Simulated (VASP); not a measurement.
# A VASP study of KCeS2 (PBEsol + U): structure first, properties next, part 4 of 8

Aim: relax KCeS2 with PBEsol + U, compute its properties on that cell and hold them against experiment. The start is a computed cell from the Materials Project.

VASP 6.6.1, plane waves and PAW; the level of theory is named at each step.

Still holding for the runs below: The cell holds one magnetic atom, so no antiferromagnetic order fits into it. Experiment finds antiferromagnetic order in this phase (below 0.38 K, arxiv:2005.06300), so this ferromagnetic run describes another state. DFT+U on an f shell has many metastable occupations, and no search among them was made.

So far, gap on the k-mesh (eV): step 2 (full relaxation (PBEsol + U)) 2.24.

## Step 5: Bands along the symmetry lines (PBEsol + U)

This step: PBEsol, DFT+U (Ce f 6 eV), spin-polarised from a ferromagnetic start; plane waves and PAW (K_sv, Ce, S) (VASP 6.6.1).

Levels along the symmetry lines show where the bands peak and cross; KPOINTS_OPT computes them in the converged potential.

Input file INCAR:

```
SYSTEM = KCeS2
PREC = Accurate
ENCUT = 400
EDIFF = 1E-06
NELM = 150
ISMEAR = 0
SIGMA = 0.05
LREAL = .FALSE.
ALGO = Normal
GGA = PS
NBANDS = 32
ISPIN = 2
MAGMOM = -0 0.992 -0.01 -0.01
LDAU = .TRUE.
LDAUTYPE = 2
LDAUL = -1 3 -1
LDAUU = 0 6 0
LDAUJ = 0 0 0
LDAUPRINT = 1
LASPH = .TRUE.
LMAXMIX = 6
AMIX = 0.2
BMIX = 1E-04
AMIX_MAG = 0.8
BMIX_MAG = 1E-04
LORBIT = 11
LWAVE = .FALSE.
LCHARG = .FALSE.
KPAR = 4
```

Input file POSCAR:

```
KCeS2
1.0
    2.1042948220      1.2149151820      7.2572895979
   -2.1042948220      1.2149151820      7.2572895979
    0.0000000000     -2.4298303639      7.2572895979
K Ce S
1 1 2
Direct
    0.5000000000      0.5000000000      0.5000000000
    0.0000000000      0.0000000000      0.0000000000
    0.2629701593      0.2629701593      0.2629701593
    0.7370298407      0.7370298407      0.7370298407
```

Input file KPOINTS:

```
Automatic mesh
0
Gamma
6 6 6
0 0 0
```

Input file KPOINTS_OPT:

```
Line mode
16
Line-mode
Reciprocal
  0.00000000   0.00000000   0.00000000 GAMMA
  0.50000000   0.00000000   0.00000000 L

  0.50000000   0.00000000   0.00000000 L
  0.50000000   0.18534989  -0.18534989 B1

  0.81465011   0.50000000   0.18534989 B
  0.50000000   0.50000000   0.50000000 Z

  0.50000000   0.50000000   0.50000000 Z
  0.00000000   0.00000000   0.00000000 GAMMA

  0.00000000   0.00000000   0.00000000 GAMMA
  0.34267494   0.00000000  -0.34267494 X

  0.65732506   0.34267494   0.00000000 Q
  0.50000000   0.50000000   0.00000000 F

  0.50000000   0.50000000   0.00000000 F
  0.65732506   0.65732506   0.18534989 P1

  0.65732506   0.65732506   0.18534989 P1
  0.50000000   0.50000000   0.50000000 Z

  0.50000000   0.00000000   0.00000000 L
  0.81465011   0.34267494   0.34267494 P
```

Potentials, in the order of the species: K_sv, Ce and S (PBE family, release 64).

The run is started by

```sh
$ mpirun -np 4 vasp_std
```

Output:

```text
[... set-up lines as in an earlier step ...]
 entering main loop
       N       E                     dE             d eps       ncg     rms          rms(c)
DAV:   1     0.283997254472E+03    0.28400E+03   -0.10764E+04  4096   0.834E+02
DAV:   2     0.136298100965E+02   -0.27037E+03   -0.23328E+03  4648   0.229E+02
DAV:   3    -0.209276369802E+02   -0.34557E+02   -0.33931E+02  5232   0.890E+01
DAV:   4    -0.229922792714E+02   -0.20646E+01   -0.20564E+01  6384   0.176E+01
DAV:   5    -0.230968456381E+02   -0.10457E+00   -0.10444E+00  6672   0.371E+00    0.113E+01
DAV:   6    -0.209300236828E+02    0.21668E+01   -0.34555E+00  5576   0.926E+00    0.670E+00
DAV:   7    -0.210224358727E+02   -0.92412E-01   -0.11513E+00  6752   0.376E+00    0.638E+00
DAV:   8    -0.214874395319E+02   -0.46500E+00   -0.30805E+00  6192   0.486E+00    0.568E+00
DAV:   9    -0.223437937311E+02   -0.85635E+00   -0.50293E-01  6504   0.259E+00    0.455E+00
DAV:  10    -0.223467382235E+02   -0.29445E-02   -0.70811E-01  6320   0.518E+00    0.236E+00
DAV:  11    -0.228653893326E+02   -0.51865E+00   -0.11009E-01  6696   0.267E+00    0.109E+00
DAV:  12    -0.228758640725E+02   -0.10475E-01   -0.14752E-02  5720   0.777E-01    0.657E-01
DAV:  13    -0.228757992505E+02    0.64822E-04   -0.28413E-02  5560   0.103E+00    0.245E-01
DAV:  14    -0.228767281110E+02   -0.92886E-03   -0.20103E-03  5448   0.196E-01    0.185E-01
DAV:  15    -0.228790262561E+02   -0.22981E-02   -0.65853E-04  6432   0.195E-01    0.108E-01
DAV:  16    -0.228799809722E+02   -0.95472E-03   -0.26018E-04  6568   0.134E-01    0.672E-02
DAV:  17    -0.228805496014E+02   -0.56863E-03   -0.30454E-04  6392   0.153E-01    0.347E-02
DAV:  18    -0.228806382500E+02   -0.88649E-04   -0.82453E-05  6192   0.446E-02    0.308E-02
DAV:  19    -0.228807764992E+02   -0.13825E-03   -0.30886E-05  5928   0.720E-02    0.261E-02
DAV:  20    -0.228809210535E+02   -0.14455E-03   -0.93232E-05  6104   0.118E-01    0.211E-02
DAV:  21    -0.228810116826E+02   -0.90629E-04   -0.11492E-04  6168   0.106E-01    0.140E-02
DAV:  22    -0.228810410878E+02   -0.29405E-04   -0.43568E-05  6392   0.609E-02    0.818E-03
DAV:  23    -0.228810480147E+02   -0.69269E-05   -0.69692E-06  4792   0.147E-02    0.388E-03
DAV:  24    -0.228810494024E+02   -0.13877E-05   -0.10910E-06  4952   0.131E-02    0.218E-03
DAV:  25    -0.228810496412E+02   -0.23876E-06   -0.72443E-07  3064   0.429E-03
   1 F= -.22881050E+02 E0= -.22881050E+02  d E =-.228264E-22  mag=     1.0000
 Start KPOINTS_OPT (optional k-point list driver)
k-point batch [1-32\144]
       N       E                     dE             ncg
DAV:   1     0.757829390580E+03   -0.19944E+05     4104
DAV:   2    -0.754509729792E+04   -0.83029E+04     4704
DAV:   3    -0.857251600925E+04   -0.10274E+04     5240
DAV:   4    -0.863870848617E+04   -0.66192E+02     6656
DAV:   5    -0.864202335069E+04   -0.33149E+01     6616
DAV:   6    -0.864212132597E+04   -0.97975E-01     6568
DAV:   7    -0.864212432179E+04   -0.29958E-02     6544
DAV:   8    -0.864212466408E+04   -0.34229E-03     6824
DAV:   9    -0.864212467486E+04   -0.10779E-04     5448
DAV:  10    -0.864212467538E+04   -0.51963E-06     3512
[...]
k-point batch [129-144\144]
       N       E                     dE             ncg
DAV:   1     0.842488172386E+04   -0.13368E+05     2048
DAV:   2     0.431745390595E+04   -0.41074E+04     2336
DAV:   3     0.380504724002E+04   -0.51241E+03     2616
DAV:   4     0.377109465130E+04   -0.33953E+02     3304
DAV:   5     0.376932951375E+04   -0.17651E+01     3296
DAV:   6     0.376927934175E+04   -0.50172E-01     3272
DAV:   7     0.376927786332E+04   -0.14784E-02     3344
DAV:   8     0.376927767972E+04   -0.18361E-03     3400
DAV:   9     0.376927767459E+04   -0.51296E-05     2888
DAV:  10     0.376927767438E+04   -0.20409E-06     1824
```

Elapsed: 11 min, on 4 MPI ranks of AMD EPYC 7R43, shared host; peak memory 2.4 GiB; 44 min of CPU time.

Parts of OUTCAR (step 5):

```text
   k-points           NKPTS =     32   k-points in BZ     NKDIM =     32   number of bands    NBANDS=     32

   NELECT =      33.0000    total number of electrons

atom =   2  type =  2  l = 3

 onsite density matrix

spin component  1

  0.4317  0.0000  0.0000  0.4773 -0.0000  0.0000  0.0000
  0.0000  0.0120  0.0000  0.0000  0.0030 -0.0000 -0.0000
  0.0000  0.0000  0.0048  0.0000 -0.0000  0.0030 -0.0000
  0.4773  0.0000  0.0000  0.5703  0.0000  0.0000 -0.0000
 -0.0000  0.0030 -0.0000  0.0000  0.0048 -0.0000  0.0000
  0.0000 -0.0000  0.0030  0.0000 -0.0000  0.0120 -0.0000
  0.0000 -0.0000 -0.0000 -0.0000  0.0000 -0.0000  0.0047

spin component  2

  0.0095  0.0000  0.0000 -0.0077 -0.0000 -0.0000  0.0000
  0.0000  0.0103  0.0000  0.0000  0.0024 -0.0000 -0.0000
  0.0000  0.0000  0.0044 -0.0000 -0.0000  0.0024 -0.0000
 -0.0077  0.0000 -0.0000  0.0065  0.0000  0.0000 -0.0000
 -0.0000  0.0024 -0.0000  0.0000  0.0044 -0.0000  0.0000
 -0.0000 -0.0000  0.0024  0.0000 -0.0000  0.0103 -0.0000
  0.0000 -0.0000 -0.0000 -0.0000  0.0000 -0.0000  0.0044

 occupancies and eigenvectors

  o =  0.0002  v =  0.0000  0.0000  0.0000  0.0000  0.0000  0.0000  0.0000 -0.6352  0.0000  0.0000 -0.7723 -0.0000  0.0000  0.0000      0.0000  0.0000  0.0000  0.0000  0.0000  0.0000  0.0000  0.0000  0.0000  0.0000  0.0000  0.0000  0.0000  0.0000
  o =  0.0035  v =  0.0000  0.0000  0.0000  0.0000  0.0000  0.0000  0.0000 -0.0000 -0.3347 -0.0000 -0.0000  0.9423  0.0000 -0.0000      0.0000  0.0000  0.0000  0.0000  0.0000  0.0000  0.0000  0.0000  0.0000  0.0000  0.0000  0.0000  0.0000  0.0000
  o =  0.0035  v =  0.0000  0.0000  0.0000  0.0000  0.0000  0.0000  0.0000  0.0000  0.0000 -0.9423 -0.0000 -0.0000  0.3347 -0.0000      0.0000  0.0000  0.0000  0.0000  0.0000  0.0000  0.0000  0.0000  0.0000  0.0000  0.0000  0.0000  0.0000  0.0000
  o =  0.0037  v =  0.0000 -0.3374  0.0000 -0.0000  0.9413 -0.0000 -0.0000  0.0000  0.0000  0.0000  0.0000  0.0000  0.0000  0.0000      0.0000  0.0000  0.0000  0.0000  0.0000  0.0000  0.0000  0.0000  0.0000  0.0000  0.0000  0.0000  0.0000  0.0000
  o =  0.0037  v = -0.0000  0.0000  0.9413  0.0000 -0.0000 -0.3374  0.0000  0.0000  0.0000  0.0000  0.0000  0.0000  0.0000  0.0000      0.0000  0.0000  0.0000  0.0000  0.0000  0.0000  0.0000  0.0000  0.0000  0.0000  0.0000  0.0000  0.0000  0.0000
  o =  0.0044  v =  0.0000  0.0000  0.0000  0.0000  0.0000  0.0000  0.0000  0.0000 -0.0000 -0.0000  0.0000  0.0000  0.0000  1.0000      0.0000  0.0000  0.0000  0.0000  0.0000  0.0000  0.0000  0.0000  0.0000  0.0000  0.0000  0.0000  0.0000  0.0000
  o =  0.0047  v =  0.0000 -0.0000 -0.0000  0.0000  0.0000  0.0000  1.0000  0.0000  0.0000  0.0000  0.0000  0.0000  0.0000  0.0000      0.0000  0.0000  0.0000  0.0000  0.0000  0.0000  0.0000  0.0000  0.0000  0.0000  0.0000  0.0000  0.0000  0.0000
  o =  0.0111  v =  0.0000  0.0000  0.0000  0.0000  0.0000  0.0000  0.0000  0.0000  0.9423  0.0000 -0.0000  0.3347  0.0001 -0.0000      0.0000  0.0000  0.0000  0.0000  0.0000  0.0000  0.0000  0.0000  0.0000  0.0000  0.0000  0.0000  0.0000  0.0000
  o =  0.0111  v =  0.0000  0.0000  0.0000  0.0000  0.0000  0.0000  0.0000  0.0000 -0.0001  0.3347 -0.0000 -0.0000  0.9423 -0.0000      0.0000  0.0000  0.0000  0.0000  0.0000  0.0000  0.0000  0.0000  0.0000  0.0000  0.0000  0.0000  0.0000  0.0000
  o =  0.0130  v =  0.0000 -0.9413  0.0001 -0.0000 -0.3374  0.0003  0.0000  0.0000  0.0000  0.0000  0.0000  0.0000  0.0000  0.0000      0.0000  0.0000  0.0000  0.0000  0.0000  0.0000  0.0000  0.0000  0.0000  0.0000  0.0000  0.0000  0.0000  0.0000
  o =  0.0130  v = -0.0000 -0.0003 -0.3374  0.0000 -0.0001 -0.9413  0.0000  0.0000  0.0000  0.0000  0.0000  0.0000  0.0000  0.0000      0.0000  0.0000  0.0000  0.0000  0.0000  0.0000  0.0000  0.0000  0.0000  0.0000  0.0000  0.0000  0.0000  0.0000
  o =  0.0158  v =  0.0000  0.0000  0.0000  0.0000  0.0000  0.0000  0.0000 -0.7723 -0.0000  0.0000  0.6352  0.0000  0.0000 -0.0000      0.0000  0.0000  0.0000  0.0000  0.0000  0.0000  0.0000  0.0000  0.0000  0.0000  0.0000  0.0000  0.0000  0.0000
  o =  0.0187  v = -0.7562  0.0000  0.0000  0.6543  0.0000  0.0000 -0.0000  0.0000  0.0000  0.0000  0.0000  0.0000  0.0000  0.0000      0.0000  0.0000  0.0000  0.0000  0.0000  0.0000  0.0000  0.0000  0.0000  0.0000  0.0000  0.0000  0.0000  0.0000
  o =  0.9833  v = -0.6543 -0.0000 -0.0000 -0.7562  0.0000 -0.0000  0.0000  0.0000  0.0000  0.0000  0.0000  0.0000  0.0000  0.0000      0.0000  0.0000  0.0000  0.0000  0.0000  0.0000  0.0000  0.0000  0.0000  0.0000  0.0000  0.0000  0.0000  0.0000

 E-fermi :   2.6415

 spin component 1
 k-point     1 :       0.0000    0.0000    0.0000
  band No.  band energies     occupation
    ...
     13       0.7210      1.00000
     14       1.2605      1.00000
     15       2.1038      1.00000
     16       2.2950      1.00000
     17       2.2950      1.00000
     18       5.7267      0.00000
     19       5.7267      0.00000
     20       6.2145      0.00000
     21       6.2517      0.00000
     22       7.3646      0.00000
    ...

 k-point     2 :       0.1667   -0.0000    0.0000
  band No.  band energies     occupation
    ...
     13       0.8388      1.00000
     14       1.2893      1.00000
     15       1.5299      1.00000
     16       2.0913      1.00000
     17       2.1551      1.00000
     18       5.5333      0.00000
     19       6.1385      0.00000
     20       6.3849      0.00000
     21       6.8366      0.00000
     22       7.0828      0.00000
    ...

  Total        0.0173135      0.0173135      0.0010871      0.0000000      0.0000000      0.0000000
  in kB        0.2491820      0.2491820      0.0156456      0.0000000      0.0000000      0.0000000
  external PRESSURE =       0.1713365 kB  Pullay stress =       0.0000000 kB

 POSITION                                       TOTAL-FORCE (eV/Angst)
 -----------------------------------------------------------------------------------
      0.00000      0.00000     10.88593        -0.000000     -0.000000     -0.000000
      0.00000      0.00000      0.00000         0.000000     -0.000000     -0.000000
      0.00000      0.00000      5.72535         0.000000      0.000000      0.000312
      0.00000      0.00000     16.04652         0.000000     -0.000000     -0.000312
 -----------------------------------------------------------------------------------
    total drift:                                0.000000      0.000000     -0.000000

  FREE ENERGIE OF THE ION-ELECTRON SYSTEM (eV)
  ---------------------------------------------------
  free  energy   TOTEN  =       -22.8810496412 eV

  energy  without entropy=      -22.8810496412  energy(sigma->0) =      -22.88104964

[... 10 parts as in an earlier step ...]

[... 12 further parts left out ...]
```

Spin-orbit coupling is off here; with elements this heavy it splits and shifts levels by tenths of an eV or more.

Numbers from this step:

```
bands                             : 32
Fermi energy                      : 2.642 eV
least gap on mesh and path        : 2.238 eV
least direct gap on mesh and path : 2.585 eV
```

Spin up. The electronic bands at the labelled points (eV, zero at the valence-band top; v1 is the highest filled band, c1 the lowest empty one):

```
          point     v4     v3     v2     v1    c1    c2    c3    c4
              Γ  -1.05  -0.21  -0.02  -0.02  3.41  3.41  3.90  3.94
0.53 of the way  -1.31  -0.98  -0.38  -0.24  3.01  4.23  4.25  4.54
              L  -1.27  -0.96  -0.70  -0.43  2.73  4.50  4.68  4.88
0.53 of the way  -1.02  -1.00  -0.94  -0.59  3.30  4.24  4.33  4.68
             B1  -1.06  -0.97  -0.95  -0.57  3.43  3.89  4.22  4.75
      jump to B  -1.06  -0.97  -0.95  -0.57  3.43  3.89  4.22  4.75
0.47 of the way  -1.00  -0.85  -0.72  -0.24  3.18  3.30  4.57  4.60
              Z  -1.08  -1.00  -0.15  -0.15  3.49  3.49  3.84  4.73
0.53 of the way  -1.05  -0.54  -0.07  -0.07  3.45  3.45  3.87  4.36
              Γ  -1.05  -0.21  -0.02  -0.02  3.41  3.41  3.90  3.94
0.53 of the way  -1.02  -0.99  -0.78  -0.28  3.52  3.61  4.63  4.65
              X  -1.03  -1.00  -0.95  -0.57  3.46  4.05  4.07  4.75
      jump to Q  -1.03  -1.00  -0.95  -0.57  3.46  4.05  4.07  4.75
0.53 of the way  -1.05  -0.95  -0.80  -0.44  2.64  4.34  4.52  4.80
              F  -1.15  -0.95  -0.41  -0.35  2.24  4.58  4.82  4.88
0.47 of the way  -1.14  -0.95  -0.42  -0.35  2.26  4.57  4.81  4.87
             P1  -1.13  -0.95  -0.46  -0.36  2.33  4.55  4.78  4.86
0.53 of the way  -1.02  -0.90  -0.34  -0.29  2.86  4.03  4.05  4.52
              Z  -1.08  -1.00  -0.15  -0.15  3.49  3.49  3.84  4.73
      jump to L  -1.27  -0.96  -0.70  -0.43  2.73  4.50  4.68  4.88
0.53 of the way  -1.18  -0.95  -0.61  -0.40  2.56  4.57  4.71  4.87
              P  -1.13  -0.95  -0.46  -0.36  2.33  4.55  4.78  4.86
```

Of the projections kept (K, Ce, S), the largest for each band there; the rest of the weight can lie on other orbitals:

```
point       v4       v3       v2      v1       c1       c2       c3       c4
    Γ  Ce 1.00   S 0.88   S 0.90  S 0.90  Ce 0.97  Ce 0.97  Ce 0.79   S 0.42
    L   S 0.81  Ce 0.99   S 0.86  S 0.88  Ce 0.82  Ce 0.92  Ce 0.98  Ce 1.00
   B1   S 0.80   S 0.82  Ce 1.00  S 0.88  Ce 0.90  Ce 0.84  Ce 0.91  Ce 0.98
    B   S 0.80   S 0.82  Ce 1.00  S 0.88  Ce 0.90  Ce 0.84  Ce 0.91  Ce 0.98
    Z  Ce 0.77  Ce 0.64   S 0.89  S 0.89  Ce 0.98  Ce 0.98  Ce 0.81  Ce 0.90
    Γ  Ce 1.00   S 0.88   S 0.90  S 0.90  Ce 0.97  Ce 0.97  Ce 0.79   S 0.42
```

Spin down. Electronic bands along the path, in eV, zero at the valence-band top; v1 is the highest filled band, c1 the lowest empty one:

```
          point     v4     v3     v2     v1    c1    c2    c3    c4
              Γ  -1.59  -0.21   0.00   0.00  3.60  3.60  3.97  4.08
0.53 of the way  -1.37  -1.26  -0.35  -0.23  3.13  4.46  4.50  4.76
              L  -1.27  -1.25  -0.69  -0.41  2.88  4.69  5.15  5.29
0.53 of the way  -1.16  -1.00  -0.97  -0.58  3.48  4.48  4.61  5.05
             B1  -1.46  -1.05  -0.96  -0.55  3.61  4.11  4.50  5.22
      jump to B  -1.46  -1.05  -0.96  -0.55  3.61  4.11  4.50  5.22
0.47 of the way  -1.40  -0.82  -0.72  -0.22  3.29  3.47  4.83  4.92
              Z  -1.53  -1.03  -0.13  -0.13  3.69  3.69  4.00  4.76
0.53 of the way  -1.56  -0.54  -0.06  -0.06  3.64  3.64  4.03  4.41
              Γ  -1.59  -0.21   0.00   0.00  3.60  3.60  3.97  4.08
0.53 of the way  -1.56  -0.99  -0.78  -0.27  3.68  3.80  4.95  4.99
              X  -1.49  -1.02  -0.99  -0.55  3.65  4.29  4.31  5.21
      jump to Q  -1.49  -1.02  -0.99  -0.55  3.65  4.29  4.31  5.21
0.53 of the way  -1.18  -1.03  -0.78  -0.43  2.78  4.58  4.80  5.30
              F  -1.24  -1.11  -0.40  -0.33  2.37  4.88  5.29  5.33
0.47 of the way  -1.26  -1.11  -0.41  -0.33  2.39  4.87  5.28  5.30
             P1  -1.31  -1.10  -0.45  -0.34  2.46  4.84  5.25  5.26
0.53 of the way  -1.40  -0.89  -0.32  -0.28  2.97  4.23  4.29  4.62
              Z  -1.53  -1.03  -0.13  -0.13  3.69  3.69  4.00  4.76
      jump to L  -1.27  -1.25  -0.69  -0.41  2.88  4.69  5.15  5.29
0.53 of the way  -1.31  -1.15  -0.60  -0.38  2.70  4.82  5.16  5.28
              P  -1.31  -1.10  -0.45  -0.34  2.46  4.84  5.25  5.26
```

Of the projections kept (K, Ce, S), the largest for each band there; the rest of the weight can lie on other orbitals:

```
point      v4      v3      v2      v1       c1       c2       c3       c4
    Γ  S 0.72  S 0.90  S 0.91  S 0.91  Ce 0.97  Ce 0.97   S 0.61  Ce 0.86
    L  S 0.77  S 0.84  S 0.89  S 0.89  Ce 0.82  Ce 0.81  Ce 0.96  Ce 1.00
   B1  S 0.77  S 0.81  S 0.82  S 0.88  Ce 0.89  Ce 0.80  Ce 0.88  Ce 0.96
    B  S 0.77  S 0.81  S 0.82  S 0.88  Ce 0.89  Ce 0.80  Ce 0.88  Ce 0.96
    Z  S 0.71  S 0.89  S 0.90  S 0.90  Ce 0.98  Ce 0.98  Ce 0.81  Ce 0.80
    Γ  S 0.72  S 0.90  S 0.91  S 0.91  Ce 0.97  Ce 0.97   S 0.61  Ce 0.86
```

The path finds the gap of the mesh within 0.02 eV, so the mesh comes close to both band edges.

(Continued in part 5 of 8.)

[Lines on the potential files, build, host, timing and source positions are cut from VASP's logs without a mark.]

[Logs are printed without paths, hosts, clocks, repeated set-up lines and the standing remarks that a program may print on its own settings, such as how far it seeks lower states.]

[Hosts, paths, dates, database ids (printed as entryN), source tags and the programs' standing remarks are cut or masked in the printed files.]

[A measured line is paired with the nearest computed mode of its activity, which favours agreement.]

[In band tables of VASP the shares of atoms and orbitals are scaled to a sum of 1 inside the atoms' spheres.]
